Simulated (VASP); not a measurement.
# InCl (Cmcm) in VASP: notebook

The runs below take InCl through single point, with r2SCAN.

All numbers are computed with VASP 6.6.1; they aren't measurements. Logs are shortened: lines on timing, memory, paths and dates and some standing lists are left out, and cuts for length are marked.

**1. The cell of the first run**

The structure is orthorhombic, space group Cmcm (No. 63). The conventional cell has a = 4.327 Å, b = 12.215 Å, c = 4.434 Å, α = 90.00°, β = 90.00°, γ = 90.00°. Within 3.7 Å of In (site symmetry m2m) lie 5 Cl at 2.82 to 3.16 Å and 2 In at 3.48 Å. Within 4.0 Å of Cl (site symmetry m2m) lie 7 In at 2.82 to 3.94 Å and 4 Cl at 3.80 Å.

**2. Single point, r2SCAN**

POSCAR

```
InCl
1.0
    2.1634359869     -6.1076366535      0.0000000000
    2.1634359869      6.1076366535      0.0000000000
    0.0000000000      0.0000000000      4.4336964700
In Cl
2 2
Direct
    0.3903012600      0.6096987400      0.7500000000
    0.6096987400      0.3903012600      0.2500000000
    0.8404269000      0.1595731000      0.2500000000
    0.1595731000      0.8404269000      0.7500000000
```

INCAR.step1

```
SYSTEM = InCl
PREC = Accurate
ENCUT = 520
ISMEAR = 0
SIGMA = 0.02
LREAL = .FALSE.
LASPH = .TRUE.
NELM = 100
NBANDS = 28
GGA = PE
ALGO = Normal
EDIFF = 1E-4
LWAVE = .TRUE.
LCHARG = .FALSE.
```

INCAR.step2

```
SYSTEM = InCl
PREC = Accurate
ENCUT = 520
EDIFF = 1E-6
ISMEAR = 0
SIGMA = 0.02
LREAL = .FALSE.
LASPH = .TRUE.
NELM = 100
ALGO = Normal
ISIF = 2
LWAVE = .FALSE.
LCHARG = .FALSE.
METAGGA = R2SCAN
LMIXTAU = .TRUE.
NBANDS = 28
ISTART = 1
```

KPOINTS

```
regular mesh
0
G
  8 8 6
  0 0 0
```

Potentials or basis: VASP PAW PBE potentials, release 64 (In_d, Cl).

Command:

```bash
> cat potpaw_PBE.64/In_d/POTCAR potpaw_PBE.64/Cl/POTCAR > POTCAR
> cp INCAR.step1 INCAR
> mpirun -np 1 vasp_std > vasp.out
> cp INCAR.step2 INCAR
> mpirun -np 1 vasp_std > vasp.out
```

OUTCAR:

```text
SYSTEM = InCl
   PREC = Accurate
   ENCUT = 520
   EDIFF = 1E-6
   ISMEAR = 0
   LREAL = .FALSE.
   LASPH = .TRUE.
   NELM = 100
   ISIF = 2
   METAGGA = R2SCAN
   ISTART = 1

 ion  position               nearest neighbor table
   1  0.390  0.610  0.750-   4 2.82   3 3.16   3 3.16   3 3.16   3 3.16   2 3.48   2 3.48
   2  0.610  0.390  0.250-   3 2.82   4 3.16   4 3.16   4 3.16   4 3.16   1 3.48   1 3.48
   3  0.840  0.160  0.250-   2 2.82   1 3.16   1 3.16   1 3.16   1 3.16
   4  0.160  0.840  0.750-   1 2.82   2 3.16   2 3.16   2 3.16   2 3.16

  LATTYP: Found a base centered orthorhombic cell.
 ALAT       =     4.3268719738
 B/A-ratio  =     2.8231187289
 C/A-ratio  =     1.0246886196

  Lattice vectors:

 A1 = (   2.1634359869,  -6.1076366535,   0.0000000000)
 A2 = (   2.1634359869,   6.1076366535,   0.0000000000)
 A3 = (   0.0000000000,   0.0000000000,   4.4336964700)

Analysis of symmetry for initial positions (statically):
=====================================================================
 Subroutine PRICEL returns:
 Original cell was already a primitive cell.

 Routine SETGRP: Setting up the symmetry group for a
 base centered orthorhombic supercell.

 Subroutine GETGRP returns: Found  8 space group operations
 (whereof  4 operations were pure point group operations)
 out of a pool of  8 trial point group operations.

The static configuration has the point symmetry C_2h.
 The point group associated with its full space group is D_2h.

Analysis of symmetry for dynamics (positions and initial velocities):
=====================================================================
 Subroutine PRICEL returns:
 Original cell was already a primitive cell.

 Routine SETGRP: Setting up the symmetry group for a
 base centered orthorhombic supercell.

 Subroutine GETGRP returns: Found  8 space group operations
 (whereof  4 operations were pure point group operations)
 out of a pool of  8 trial point group operations.

The dynamic configuration has the point symmetry C_2h.
 The point group associated with its full space group is D_2h.

 Subroutine INISYM returns: Found  8 space group operations
 (whereof  4 operations are pure point group operations),
 and found     1 'primitive' translations

----------------------------------------------------------------------------------------

                                     Primitive cell

  volume of cell :     117.1691

  direct lattice vectors                    reciprocal lattice vectors
     2.163435987 -6.107636654  0.000000000     0.231113841 -0.081864726  0.000000000
     2.163435987  6.107636654  0.000000000     0.231113841  0.081864726  0.000000000
     0.000000000  0.000000000  4.433696470     0.000000000  0.000000000  0.225545435

  length of vectors
     6.479481519  6.479481519  4.433696470     0.245184503  0.245184503  0.225545435

  position of ions in fractional coordinates (direct lattice)
     0.390301260  0.609698740  0.750000000
     0.609698740  0.390301260  0.250000000
     0.840426900  0.159573100  0.250000000
     0.159573100  0.840426900  0.750000000

  ion indices of the primitive-cell ions
   primitive index   ion index
                 1           1
                 2           2
                 3           3
                 4           4

----------------------------------------------------------------------------------------

 KPOINTS: regular mesh

Automatic generation of k-mesh.
 Grid dimensions read from file:
 generate k-points for:    8    8    6

 Generating k-lattice:

  Cartesian coordinates                     Fractional coordinates (reciprocal lattice)
     0.028889230 -0.010233091  0.000000000     0.125000000 -0.000000000  0.000000000
     0.028889230  0.010233091  0.000000000    -0.000000000  0.125000000  0.000000000
     0.000000000  0.000000000  0.037590906     0.000000000  0.000000000  0.166666667

  Length of vectors
     0.030648063  0.030648063  0.037590906

  Shift w.r.t. Gamma in fractional coordinates (k-lattice)
     0.000000000  0.000000000  0.000000000

 Subroutine IBZKPT returns following result:
 ===========================================

 Found     84 irreducible k-points:

 Following reciprocal coordinates:
            Coordinates               Weight
  0.000000  0.000000  0.000000      1.000000
  0.125000  0.000000  0.000000      4.000000
  0.250000  0.000000  0.000000      4.000000
  0.375000  0.000000  0.000000      4.000000
  0.500000  0.000000  0.000000      2.000000
  0.125000  0.125000  0.000000      2.000000
[... 16 lines left out ...]
  0.125000  0.000000  0.166667      8.000000
  0.250000  0.000000  0.166667      8.000000
 [... further k-points ...]
   k-points           NKPTS =     84   k-points in BZ     NKDIM =     84   number of bands    NBANDS=     28
   number of dos      NEDOS =    301   number of ions     NIONS =      4
   total plane-waves  NPLWV =  82944
   dimension x,y,z NGX =    48 NGY =   48 NGZ =   36
   dimension x,y,z NGXF=    96 NGYF=   96 NGZF=   72
   ions per type =               2   2
   NGX,Y,Z   is equivalent  to a cutoff of  12.32, 12.32, 13.50 a.u.
   NGXF,Y,Z  is equivalent  to a cutoff of  24.63, 24.63, 27.00 a.u.
 SYSTEM =  InCl
   PREC   = accura    normal or accurate (medium, high low for compatibility)
   ISTART =      1    job   : 0-new  1-cont  2-samecut
   ICHARG =      0    charge: 1-file 2-atom 10-const
   ISPIN  =      1    spin polarized calculation?
   LNONCOLLINEAR =      F non collinear calculations
   LSORBIT =      F    spin-orbit coupling
   LASPH  =      T    aspherical Exc in radial PAW
   ENCUT  =  520.0 eV  38.22 Ry    6.18 a.u.  12.05 12.05  8.24*2*pi/ulx,y,z
   NELM   =    100;   NELMIN=  2; NELMDL=  0     # of ELM steps
   EDIFF  = 0.1E-05   stopping-criterion for ELM
   LREAL  =      F    real-space projection
   EDIFFG = 0.1E-04   stopping-criterion for IOM
   NSW    =      0    number of steps for IOM
   IBRION =     -1    ionic relax: 0-MD 1-quasi-New 2-CG
   NFREE  =      0    steps in history (QN), initial steepest desc. (CG)
   ISIF   =      2    stress and relaxation
   ISYM   =      2    0-nonsym 1-usesym 2-fastsym
   POTIM  = 0.5000    time-step for ionic-motion
   TEBEG  =    0.0;   TEEND  =   0.0 temperature during run
   PSTRESS=    0.0 pullay stress
   NELECT =      40.0000    total number of electrons
   NUPDOWN=      -1.0000    fix difference up-down
   EMIN   =  10.00;   EMAX   =-10.00  energy-range for DOS
   EFERMI =   0.00;   METHOD = LEGACY
   ISMEAR =     0;   SIGMA  =   0.02  broadening in eV -4-tet -1-fermi 0-gaus
   EFERMI_NEDOS =   21; number of points for ismear=-14 and -15
   IALGO  =     38    algorithm
   IMIX   =      4    mixing-type and parameters
     AMIX     =   0.40;   BMIX     =  1.00
     AMIX_MAG =   1.60;   BMIX_MAG =  1.00
  volume/ion in A,a.u.               =      29.29       197.67
  Fermi-wavevector in a.u.,A,eV,Ry     =   1.144170  2.162167 17.811716  1.309124
  Thomas-Fermi vector in A             =   2.280863
   LORBIT       =      0    0 simple, 1 ext, 2 COOP (PROOUT), +10 PAW based schemes
   METAGGA = R2SCAN    functional components
   LHFCALC =     F    Hartree Fock is set to
   AEXX    =    0.0000 exact exchange contribution
   IVDW    =     0    specifies the selected vdW correction
   LEPSILON=     F    determine dielectric tensor
   LRPA    =     F    only Hartree local field effects (RPA)
 non-spin polarized calculation
 Gauss-broadening in eV      SIGMA  =   0.02
  energy-cutoff  :      520.00
  volume of cell :      117.17
 maximum number of plane-waves:      3188
   NGX = 25   NGY = 25   NGZ = 17

 number of electron      39.9999996 magnetization

 Free energy of the ion-electron system (eV)
  ---------------------------------------------------
  ext. energy  EPLUGINS =         0.00000000
  ---------------------------------------------------
  free energy    TOTEN  =       -61.08506989 eV

  energy without entropy =      -61.08506989  energy(sigma->0) =      -61.08506989

 E-fermi :   3.6793     XC(G=0):  -9.1804

 val. band max:        3.5362380619   @ k =   0.2500   0.2500   0.0000
 cond. band min:       4.8725643740   @ k =   0.5000   0.5000   0.3333
 fundamental gap:      1.3363263120
 Fermi energy:         3.6792785455

 k-point     1 :       0.0000    0.0000    0.0000
  band No.  band energies     occupation
      1     -12.6597      2.00000
      2     -12.3919      2.00000
      3     -11.0709      2.00000
      4     -11.0634      2.00000
      5     -11.0319      2.00000
      6     -11.0141      2.00000
[... 20 lines left out ...]
     27      10.5489      0.00000
     28      10.5774      0.00000

 k-point     2 :       0.1250    0.0000    0.0000
  band No.  band energies     occupation
      1     -12.6351      2.00000
      2     -12.3873      2.00000
      3     -11.0699      2.00000
      4     -11.0590      2.00000
      5     -11.0297      2.00000
      6     -11.0171      2.00000
[... 20 lines left out ...]
     27      10.8499      0.00000
     28      11.1127      0.00000

 k-point     3 :       0.2500    0.0000    0.0000
  band No.  band energies     occupation
      1     -12.5704      2.00000
      2     -12.3798      2.00000
      3     -11.0674      2.00000
      4     -11.0483      2.00000
      5     -11.0265      2.00000
      6     -11.0243      2.00000
[... 20 lines left out ...]
     27      11.2255      0.00000
     28      11.8051      0.00000

 k-point     4 :       0.3750    0.0000    0.0000
  band No.  band energies     occupation
      1     -12.4905      2.00000
      2     -12.3853      2.00000
      3     -11.0647      2.00000
      4     -11.0374      2.00000
      5     -11.0318      2.00000
      6     -11.0276      2.00000
[... 578 lines left out ...]
     27      10.3884      0.00000
     28      11.3265      0.00000

 k-point    23 :       0.1250    0.0000    0.1667
  band No.  band energies     occupation
      1     -12.6025      2.00000
      2     -12.3873      2.00000
      3     -11.0680      2.00000
      4     -11.0566      2.00000
      5     -11.0268      2.00000
      6     -11.0172      2.00000
[... 20 lines left out ...]
     27      10.6434      0.00000
     28      11.9085      0.00000

 k-point    24 :       0.2500    0.0000    0.1667
  band No.  band energies     occupation
      1     -12.5515      2.00000
      2     -12.3874      2.00000
      3     -11.0653      2.00000
      4     -11.0462      2.00000
      5     -11.0298      2.00000
      6     -11.0139      2.00000
[... 20 lines left out ...]
     27      11.1120      0.00000
     28      12.2234      0.00000

 [... further k-points ...]

------------------------ aborting loop because EDIFF is reached ----------------------------------------

  FORCE on cell =-STRESS in cart. coord.  units (eV):
  Direction    XX          YY          ZZ          XY          YZ          ZX
  --------------------------------------------------------------------------------------
  -------------------------------------------------------------------------------------
  Total       -0.0761332      0.0698854     -0.0101576      0.0000000      0.0000000      0.0000000
  in kB       -1.0410503      0.9556175     -0.1388960      0.0000000      0.0000000      0.0000000
  external PRESSURE =      -0.0747763 kB  Pullay stress =       0.0000000 kB

 VOLUME and BASIS-vectors are now :
 -----------------------------------------------------------------------------
  energy-cutoff  :      520.00
  volume of cell :      117.17
      direct lattice vectors                 reciprocal lattice vectors
     2.163435987 -6.107636654  0.000000000     0.231113841 -0.081864726  0.000000000
     2.163435987  6.107636654  0.000000000     0.231113841  0.081864726  0.000000000
     0.000000000  0.000000000  4.433696470     0.000000000  0.000000000  0.225545435

 POSITION                                       TOTAL-FORCE (eV/Angst)
 -----------------------------------------------------------------------------------
      2.16344      1.34000      3.32527         0.000000      0.025314      0.000000
      2.16344     -1.34000      1.10842         0.000000     -0.025314      0.000000
      2.16344     -4.15841      1.10842         0.000000     -0.001972     -0.000000
      2.16344      4.15841      3.32527         0.000000      0.001972     -0.000000
 -----------------------------------------------------------------------------------
    total drift:                                0.000000     -0.000000      0.000000

  FREE ENERGIE OF THE ION-ELECTRON SYSTEM (eV)
  ---------------------------------------------------
  free  energy   TOTEN  =       -61.0850698858 eV

  energy  without entropy=      -61.0850698858  energy(sigma->0) =      -61.08506989
```

Wall time 11 min (1 thread of Intel Xeon 6975P-C (Granite Rapids), shared host); peak memory 0.45 GiB.

Results:

| Property | Result |
| --- | --- |
| Free energy | -61.0851 eV |
| Pressure | 0.0 GPa |
| Largest force | 0.025 eV/Å |
| Band gap on the k mesh | 1.34 eV (least direct gap 1.57 eV) |

Forces in eV/Å, atoms in the order of the input:
```
In   0.000  0.025  0.000
In   0.000 -0.025  0.000
Cl   0.000 -0.002  0.000
Cl   0.000  0.002  0.000
```

Levels at points of the mesh, in eV from the valence-band top:
```
           k point  band 17  band 18  band 19  band 20  band 21  band 22  band 23  band 24
(0.00, 0.00, 0.00)    -3.86    -3.30    -3.23    -1.07     3.66     4.43     4.44     5.14
(0.50, 0.00, 0.00)    -3.42    -3.36    -1.89    -0.07     1.75     2.61     3.10     3.79
(0.50, 0.50, 0.00)    -3.37    -3.18    -1.84    -1.79     2.31     3.84     5.11     5.13
(0.00, 0.00, 0.50)    -3.33    -3.33    -1.33    -1.33     2.47     2.47     4.06     4.06
(0.50, 0.00, 0.50)    -3.90    -3.90    -2.15    -2.15     2.98     2.98     3.80     3.80
(0.50, 0.50, 0.50)    -3.26    -3.26    -1.21    -1.21     2.01     2.01     4.39     4.39
```

Caveat: the PAW data sets were made with another functional, which shifts forces and pressure a little; spin-orbit coupling is left out, which moves the levels of the heavy elements. A k mesh can miss the band edges.

(Part 1 of 2 ends here.)
